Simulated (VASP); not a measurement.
# TlSn (P4/mmm) in VASP: further runs

The runs below take TlSn through single point, with r2SCAN.

Program: VASP 6.6.1. These are calculated values, not measurements. Logs are shortened: lines on timing, memory, paths and dates and some standing lists are left out, and cuts for length are marked.

**1. The cell of the first run**

The structure is tetragonal, space group P4/mmm (No. 123). The conventional cell has a = 2.818 Å, b = 2.818 Å, c = 4.190 Å, α = 90.00°, β = 90.00°, γ = 90.00°. Within 3.7 Å of Tl (site symmetry 4/mmm) lie 4 Tl at 2.82 Å and 8 Sn at 2.89 Å. Within 3.7 Å of Sn (site symmetry 4/mmm) lie 4 Sn at 2.82 Å and 8 Tl at 2.89 Å.

**2. Single point, r2SCAN**

File POSCAR:

```
TlSn
1.0
    2.8175169226      0.0000000000      0.0000000000
    0.0000000000      2.8175169226      0.0000000000
    0.0000000000      0.0000000000      4.1898913439
Tl Sn
1 1
Direct
    0.0000000000      0.0000000000      0.0000000000
    0.5000000000      0.5000000000      0.5000000000
```

File INCAR.step1:

```
SYSTEM = TlSn
  PREC = Accurate
  ENCUT = 520
  ISMEAR = 0
  SIGMA = 0.1
  LREAL = .FALSE.
  LASPH = .TRUE.
  NELM = 60
  NBANDS = 20
  GGA = PE
  ALGO = Normal
  EDIFF = 1E-4
  LWAVE = .TRUE.
  LCHARG = .FALSE.
```

File INCAR.step2:

```
SYSTEM = TlSn
  PREC = Accurate
  ENCUT = 520
  EDIFF = 1E-6
  ISMEAR = 0
  SIGMA = 0.1
  LREAL = .FALSE.
  LASPH = .TRUE.
  NELM = 60
  ALGO = Normal
  ISIF = 2
  LWAVE = .FALSE.
  LCHARG = .FALSE.
  METAGGA = R2SCAN
  LMIXTAU = .TRUE.
  NBANDS = 20
  ISTART = 1
```

File KPOINTS:

```
regular mesh
0
G
  14 14 10
  0 0 0
```

Potentials or basis: VASP PAW PBE potentials, release 64 (Tl_d, Sn_d).

Run with:

```bash
$ cat potpaw_PBE.64/Tl_d/POTCAR potpaw_PBE.64/Sn_d/POTCAR > POTCAR
$ cp INCAR.step1 INCAR
$ mpirun -np 1 vasp_std > vasp.out
$ cp INCAR.step2 INCAR
$ mpirun -np 1 vasp_std > vasp.out
```

OUTCAR:

```text
SYSTEM = TlSn
   PREC = Accurate
   ENCUT = 520
   EDIFF = 1E-6
   ISMEAR = 0
   LREAL = .FALSE.
   LASPH = .TRUE.
   NELM = 60
   ISIF = 2
   METAGGA = R2SCAN
   ISTART = 1

 ion  position               nearest neighbor table
   1  0.000  0.000  0.000-   2 2.89   2 2.89   2 2.89   2 2.89   2 2.89   2 2.89   2 2.89   2 2.89

   2  0.500  0.500  0.500-   1 2.89   1 2.89   1 2.89   1 2.89   1 2.89   1 2.89   1 2.89   1 2.89

  LATTYP: Found a simple tetragonal cell.
 ALAT       =     2.8175169226
 C/A-ratio  =     1.4870864875

  Lattice vectors:

 A1 = (   2.8175169226,   0.0000000000,   0.0000000000)
 A2 = (   0.0000000000,   2.8175169226,   0.0000000000)
 A3 = (   0.0000000000,   0.0000000000,   4.1898913439)

Analysis of symmetry for initial positions (statically):
=====================================================================
 Subroutine PRICEL returns:
 Original cell was already a primitive cell.

 Routine SETGRP: Setting up the symmetry group for a
 simple tetragonal supercell.

 Subroutine GETGRP returns: Found 16 space group operations
 (whereof 16 operations were pure point group operations)
 out of a pool of 16 trial point group operations.

The static configuration has the point symmetry D_4h.

Analysis of symmetry for dynamics (positions and initial velocities):
=====================================================================
 Subroutine PRICEL returns:
 Original cell was already a primitive cell.

 Routine SETGRP: Setting up the symmetry group for a
 simple tetragonal supercell.

 Subroutine GETGRP returns: Found 16 space group operations
 (whereof 16 operations were pure point group operations)
 out of a pool of 16 trial point group operations.

The dynamic configuration has the point symmetry D_4h.

 Subroutine INISYM returns: Found 16 space group operations
 (whereof 16 operations are pure point group operations),
 and found     1 'primitive' translations

----------------------------------------------------------------------------------------

                                     Primitive cell

  volume of cell :      33.2610

  direct lattice vectors                    reciprocal lattice vectors
     2.817516923  0.000000000  0.000000000     0.354922447  0.000000000  0.000000000
     0.000000000  2.817516923  0.000000000     0.000000000  0.354922447  0.000000000
     0.000000000  0.000000000  4.189891344     0.000000000  0.000000000  0.238669674

  length of vectors
     2.817516923  2.817516923  4.189891344     0.354922447  0.354922447  0.238669674

  position of ions in fractional coordinates (direct lattice)
     0.000000000  0.000000000  0.000000000
     0.500000000  0.500000000  0.500000000

  ion indices of the primitive-cell ions
   primitive index   ion index
                 1           1
                 2           2

----------------------------------------------------------------------------------------

 KPOINTS: regular mesh

Automatic generation of k-mesh.
 Grid dimensions read from file:
 generate k-points for:   14   14   10

 Generating k-lattice:

  Cartesian coordinates                     Fractional coordinates (reciprocal lattice)
     0.025351603  0.000000000  0.000000000     0.071428571  0.000000000  0.000000000
     0.000000000  0.025351603  0.000000000     0.000000000  0.071428571  0.000000000
     0.000000000  0.000000000  0.023866967     0.000000000  0.000000000  0.100000000

  Length of vectors
     0.025351603  0.025351603  0.023866967

  Shift w.r.t. Gamma in fractional coordinates (k-lattice)
     0.000000000  0.000000000  0.000000000

 Subroutine IBZKPT returns following result:
 ===========================================

 Found    216 irreducible k-points:

 Following reciprocal coordinates:
            Coordinates               Weight
  0.000000  0.000000  0.000000      1.000000
  0.071429  0.000000  0.000000      4.000000
  0.142857  0.000000  0.000000      4.000000
  0.214286  0.000000  0.000000      4.000000
  0.285714  0.000000  0.000000      4.000000
  0.357143  0.000000  0.000000      4.000000
[... 16 lines left out ...]
  0.285714  0.214286  0.000000      8.000000
  0.357143  0.214286  0.000000      8.000000
 [... further k-points ...]
   k-points           NKPTS =    216   k-points in BZ     NKDIM =    216   number of bands    NBANDS=     20
   number of dos      NEDOS =    301   number of ions     NIONS =      2
   total plane-waves  NPLWV =  18432
   dimension x,y,z NGX =    24 NGY =   24 NGZ =   32
   dimension x,y,z NGXF=    48 NGYF=   48 NGZF=   64
   ions per type =               1   1
   NGX,Y,Z   is equivalent  to a cutoff of  14.16, 14.16, 12.70 a.u.
   NGXF,Y,Z  is equivalent  to a cutoff of  28.32, 28.32, 25.39 a.u.
 SYSTEM =  TlSn
   PREC   = accura    normal or accurate (medium, high low for compatibility)
   ISTART =      1    job   : 0-new  1-cont  2-samecut
   ICHARG =      0    charge: 1-file 2-atom 10-const
   ISPIN  =      1    spin polarized calculation?
   LNONCOLLINEAR =      F non collinear calculations
   LSORBIT =      F    spin-orbit coupling
   LASPH  =      T    aspherical Exc in radial PAW
   ENCUT  =  520.0 eV  38.22 Ry    6.18 a.u.   5.24  5.24  7.79*2*pi/ulx,y,z
   NELM   =     60;   NELMIN=  2; NELMDL=  0     # of ELM steps
   EDIFF  = 0.1E-05   stopping-criterion for ELM
   LREAL  =      F    real-space projection
   EDIFFG = 0.1E-04   stopping-criterion for IOM
   NSW    =      0    number of steps for IOM
   IBRION =     -1    ionic relax: 0-MD 1-quasi-New 2-CG
   NFREE  =      0    steps in history (QN), initial steepest desc. (CG)
   ISIF   =      2    stress and relaxation
   ISYM   =      2    0-nonsym 1-usesym 2-fastsym
   POTIM  = 0.5000    time-step for ionic-motion
   TEBEG  =    0.0;   TEEND  =   0.0 temperature during run
   PSTRESS=    0.0 pullay stress
   NELECT =      27.0000    total number of electrons
   NUPDOWN=      -1.0000    fix difference up-down
   EMIN   =  10.00;   EMAX   =-10.00  energy-range for DOS
   EFERMI =   0.00;   METHOD = LEGACY
   ISMEAR =     0;   SIGMA  =   0.10  broadening in eV -4-tet -1-fermi 0-gaus
   EFERMI_NEDOS =   21; number of points for ismear=-14 and -15
   IALGO  =     38    algorithm
   IMIX   =      4    mixing-type and parameters
     AMIX     =   0.40;   BMIX     =  1.00
     AMIX_MAG =   1.60;   BMIX_MAG =  1.00
  volume/ion in A,a.u.               =      16.63       112.23
  Fermi-wavevector in a.u.,A,eV,Ry     =   1.527159  2.885911 31.731690  2.332213
  Thomas-Fermi vector in A             =   2.635093
   LORBIT       =      0    0 simple, 1 ext, 2 COOP (PROOUT), +10 PAW based schemes
   METAGGA = R2SCAN    functional components
   LHFCALC =     F    Hartree Fock is set to
   AEXX    =    0.0000 exact exchange contribution
   IVDW    =     0    specifies the selected vdW correction
   LEPSILON=     F    determine dielectric tensor
   LRPA    =     F    only Hartree local field effects (RPA)
 non-spin polarized calculation
 Gauss-broadening in eV      SIGMA  =   0.10
  energy-cutoff  :      520.00
  volume of cell :       33.26
 maximum number of plane-waves:       924
 NGX is ok and might be reduce to    24
   NGX = 11   NGY = 11   NGZ = 15

 number of electron      26.9999994 magnetization

 Free energy of the ion-electron system (eV)
  ---------------------------------------------------
  ext. energy  EPLUGINS =         0.00000000
  ---------------------------------------------------
  free energy    TOTEN  =       -73.68043414 eV

  energy without entropy =      -73.67813920  energy(sigma->0) =      -73.67928667

 E-fermi :  15.4409     XC(G=0): -14.2284

 val. band max:       15.4349009296   @ k =   0.5000   0.4286   0.3000
 cond. band min:      15.4638175683   @ k =   0.5000   0.2857   0.1000
 fundamental gap:      0.0289166386
 Fermi energy:        15.4409104813

 k-point     1 :       0.0000    0.0000    0.0000
  band No.  band energies     occupation
      1      -8.2950      2.00000
      2      -8.0323      2.00000
      3      -7.6340      2.00000
      4      -7.6340      2.00000
      5      -7.4283      2.00000
      6      -1.1256      2.00000
[... 12 lines left out ...]
     19      28.9085      0.00000
     20      29.0935      0.00000

 k-point     2 :       0.0714    0.0000    0.0000
  band No.  band energies     occupation
      1      -8.2713      2.00000
      2      -8.0184      2.00000
      3      -7.6503      2.00000
      4      -7.6316      2.00000
      5      -7.4405      2.00000
      6      -1.0086      2.00000
[... 12 lines left out ...]
     19      28.2737      0.00000
     20      28.4977      0.00000

 k-point     3 :       0.1429    0.0000    0.0000
  band No.  band energies     occupation
      1      -8.2144      2.00000
      2      -7.9697      2.00000
      3      -7.6958      2.00000
      4      -7.6250      2.00000
      5      -7.4748      2.00000
      6      -0.6729      2.00000
[... 12 lines left out ...]
     19      28.1400      0.00000
     20      29.1669      0.00000

 k-point     4 :       0.2143    0.0000    0.0000
  band No.  band energies     occupation
      1      -8.1574      2.00000
      2      -7.8742      2.00000
      3      -7.7607      2.00000
      4      -7.6154      2.00000
      5      -7.5240      2.00000
      6      -0.1806      2.00000
[... 12 lines left out ...]
     19      28.5287      0.00000
     20      30.8826      0.00000

 k-point     5 :       0.2857    0.0000    0.0000
  band No.  band energies     occupation
      1      -8.1176      2.00000
      2      -7.8317      2.00000
      3      -7.7445      2.00000
      4      -7.6048      2.00000
      5      -7.5782      2.00000
      6       0.2923      2.00000
[... 12 lines left out ...]
     19      29.3333      0.00000
     20      30.3817      0.00000

 k-point     6 :       0.3571    0.0000    0.0000
  band No.  band energies     occupation
      1      -8.0920      2.00000
      2      -7.8948      2.00000
      3      -7.6264      2.00000
      4      -7.6173      2.00000
      5      -7.5952      2.00000
      6       0.5220      2.00000
[... 12 lines left out ...]
     19      29.0869      0.00000
     20      30.1206      0.00000

 k-point     7 :       0.4286    0.0000    0.0000
  band No.  band energies     occupation
      1      -8.0771      2.00000
      2      -7.9380      2.00000
      3      -7.6596      2.00000
      4      -7.5885      2.00000
      5      -7.5265      2.00000
      6       0.6037      2.00000
[... 12 lines left out ...]
     19      28.1214      0.00000
     20      28.2670      0.00000
[... 277 lines left out ...]
 k-point    20 :       0.4286    0.1429    0.0000
  band No.  band energies     occupation
      1      -7.9502      2.00000
      2      -7.9366      2.00000
      3      -7.7395      2.00000
      4      -7.6592      2.00000
      5      -7.5064      2.00000
      6       0.9944      2.00000
[... 12 lines left out ...]
     19      28.9823      0.00000
     20      29.4906      0.00000

 k-point    21 :       0.5000    0.1429    0.0000
  band No.  band energies     occupation
      1      -7.9522      2.00000
      2      -7.9461      2.00000
      3      -7.7529      2.00000
      4      -7.6574      2.00000
      5      -7.4724      2.00000
      6       0.9436      2.00000
[... 12 lines left out ...]
     19      29.5820      0.00000
     20      29.6266      0.00000

 k-point    22 :       0.2143    0.2143    0.0000
  band No.  band energies     occupation
      1      -7.8900      2.00000
      2      -7.8450      2.00000
      3      -7.7548      2.00000
      4      -7.7436      2.00000
      5      -7.6474      2.00000
      6       0.7216      2.00000
[... 12 lines left out ...]
     19      25.8971      0.00000
     20      27.0928      0.00000

 k-point    23 :       0.2857    0.2143    0.0000
  band No.  band energies     occupation
      1      -7.8482      2.00000
      2      -7.8242      2.00000
      3      -7.7424      2.00000
      4      -7.7278      2.00000
      5      -7.7043      2.00000
      6       1.0805      2.00000
[... 12 lines left out ...]
     19      25.9144      0.00000
     20      26.2860      0.00000

 k-point    24 :       0.3571    0.2143    0.0000
  band No.  band energies     occupation
      1      -7.8901      2.00000
      2      -7.8371      2.00000
      3      -7.7779      2.00000
      4      -7.7369      2.00000
      5      -7.5716      2.00000
      6       1.2036      2.00000
[... 12 lines left out ...]
     19      26.6472      0.00000
     20      27.2054      0.00000

 [... further k-points ...]

------------------------ aborting loop because EDIFF is reached ----------------------------------------

  FORCE on cell =-STRESS in cart. coord.  units (eV):
  Direction    XX          YY          ZZ          XY          YZ          ZX
  --------------------------------------------------------------------------------------
  -------------------------------------------------------------------------------------
  Total       18.8252563     18.8252563     18.8063114      0.0000000      0.0000000      0.0000000
  in kB      906.8086480    906.8086480    905.8960766      0.0000000      0.0000000      0.0000000
  external PRESSURE =     906.5044575 kB  Pullay stress =       0.0000000 kB

 VOLUME and BASIS-vectors are now :
 -----------------------------------------------------------------------------
  energy-cutoff  :      520.00
  volume of cell :       33.26
      direct lattice vectors                 reciprocal lattice vectors
     2.817516923  0.000000000  0.000000000     0.354922447  0.000000000  0.000000000
     0.000000000  2.817516923  0.000000000     0.000000000  0.354922447  0.000000000
     0.000000000  0.000000000  4.189891344     0.000000000  0.000000000  0.238669674

 POSITION                                       TOTAL-FORCE (eV/Angst)
 -----------------------------------------------------------------------------------
      0.00000      0.00000      0.00000         0.000000      0.000000      0.000000
      1.40876      1.40876      2.09495         0.000000      0.000000      0.000000
 -----------------------------------------------------------------------------------
    total drift:                                0.000000      0.000000     -0.000000

  FREE ENERGIE OF THE ION-ELECTRON SYSTEM (eV)
  ---------------------------------------------------
  free  energy   TOTEN  =       -73.6804341418 eV

  energy  without entropy=      -73.6781391969  energy(sigma->0) =      -73.67928667
```

Run time: 3.7 min. Hardware: 1 thread of Intel Xeon Platinum 8488C (Sapphire Rapids), shared host; peak memory 0.27 GiB.

What came out:

| Property | Result |
| --- | --- |
| Free energy | -73.6804 eV |
| Pressure | 90.7 GPa |
| Band gap on the k mesh | zero (an odd number of electrons rules out a gap without spin polarisation) |

Stress tensor (GPa, compression positive):
```
90.68  0.00  0.00
 0.00 90.68  0.00
 0.00  0.00 90.59
```

Levels at points of the mesh, in eV from the Fermi level:
```csv
k point,band 10,band 11,band 12,band 13,band 14,band 15,band 16,band 17,band 18,band 19
"(0.00, 0.00, 0.00)",-13.19,-12.78,-6.44,-4.19,4.05,4.05,9.62,10.36,10.85,13.47
"(0.50, 0.00, 0.00)",-13.14,-10.45,-9.13,0.28,0.28,0.61,1.18,10.51,11.28,11.45
"(0.50, 0.50, 0.00)",-12.03,-5.73,-5.73,-2.94,-2.80,2.24,3.29,3.29,4.48,8.73
"(0.00, 0.00, 0.50)",-13.31,-13.03,-12.79,7.04,7.10,7.10,7.11,8.29,8.29,8.54
"(0.50, 0.00, 0.50)",-13.05,-8.04,-7.31,-6.68,-6.66,8.93,9.88,9.99,10.97,11.06
"(0.50, 0.50, 0.50)",-12.03,-3.27,-2.40,-2.40,-2.04,-1.65,-1.65,0.04,1.56,15.11
```

Caveat: the cell stands under pressure; the PAW data sets were made with another functional, which shifts forces and pressure a little; spin-orbit coupling is left out, which moves the levels of the heavy elements.

**3. Single point, r2SCAN**

This run uses another cell than the first one, of 21.53 Å³/atom.

File POSCAR:

```
TlSn
1.0
    2.9700103442      0.0000000000      0.0000000000
    0.0000000000      2.9700103442      0.0000000000
    0.0000000000      0.0000000000      4.8810263001
Tl Sn
1 1
Direct
    0.0000000000      0.0000000000      0.0000000000
    0.5000000000      0.5000000000      0.5000000000
```

File INCAR.step1:

```
PREC = Accurate ; ENCUT = 520
ISMEAR = 0 ; SIGMA = 0.1
LREAL = F ; LASPH = T
NELM = 80 ; NBANDS = 20
GGA = PE ; ALGO = Normal
EDIFF = 1E-4 ; LWAVE = T
LCHARG = F
```

File INCAR.step2:

```
PREC = Accurate ; ENCUT = 520
EDIFF = 1E-7 ; ISMEAR = 0
SIGMA = 0.1 ; LREAL = F
LASPH = T ; NELM = 80
ALGO = Normal ; ISIF = 2
LWAVE = F ; LCHARG = F
METAGGA = R2SCAN ; LMIXTAU = T
NBANDS = 20 ; ISTART = 1
```

File KPOINTS:

```
regular mesh
0
Gamma
  14 14 8
```

Potentials or basis: VASP PAW PBE potentials, release 64 (Tl_d, Sn_d).

Run with:

```bash
$ cat potpaw_PBE.64/Tl_d/POTCAR potpaw_PBE.64/Sn_d/POTCAR > POTCAR
$ cp INCAR.step1 INCAR
$ mpirun -np 1 vasp_std > vasp.out
$ cp INCAR.step2 INCAR
$ mpirun -np 1 vasp_std > vasp.out
```

Run time: 3.9 min. Hardware: 1 thread of Intel Xeon Platinum 8488C (Sapphire Rapids), shared host; peak memory 0.28 GiB.

It converged, with:

- Free energy: -76.8029 eV
- Pressure: 25.2 GPa
- Band gap on the k mesh: zero (an odd number of electrons rules out a gap without spin polarisation)

Stress tensor (GPa, compression positive):
```
25.20  0.00  0.00
 0.00 25.20  0.00
 0.00  0.00 25.06
```

Levels at points of the mesh, in eV from the Fermi level:
```csv
k point,band 11,band 12,band 13,band 14,band 15,band 16,band 17,band 18
"(0.00, 0.00, 0.00)",-12.02,-5.94,-5.29,4.97,4.97,9.30,9.94,11.68
"(0.50, 0.00, 0.00)",-8.48,-7.65,-1.33,-0.69,0.43,0.63,9.65,11.44
"(0.50, 0.50, 0.00)",-3.75,-3.75,-3.10,-2.50,2.34,2.45,2.45,4.35
"(0.00, 0.00, 0.50)",-11.79,-11.13,3.23,3.91,6.58,6.58,8.29,8.29
"(0.50, 0.00, 0.50)",-6.84,-6.10,-6.00,-5.17,6.06,7.07,9.50,11.30
"(0.50, 0.50, 0.50)",-3.23,-2.06,-2.04,-2.04,-0.64,-0.64,1.24,1.77
```

Caveat: the cell stands under pressure; the PAW data sets were made with another functional, which shifts forces and pressure a little; spin-orbit coupling is left out, which moves the levels of the heavy elements.

The gap in the log of VASP goes by the Fermi energy; the results here count the filled bands.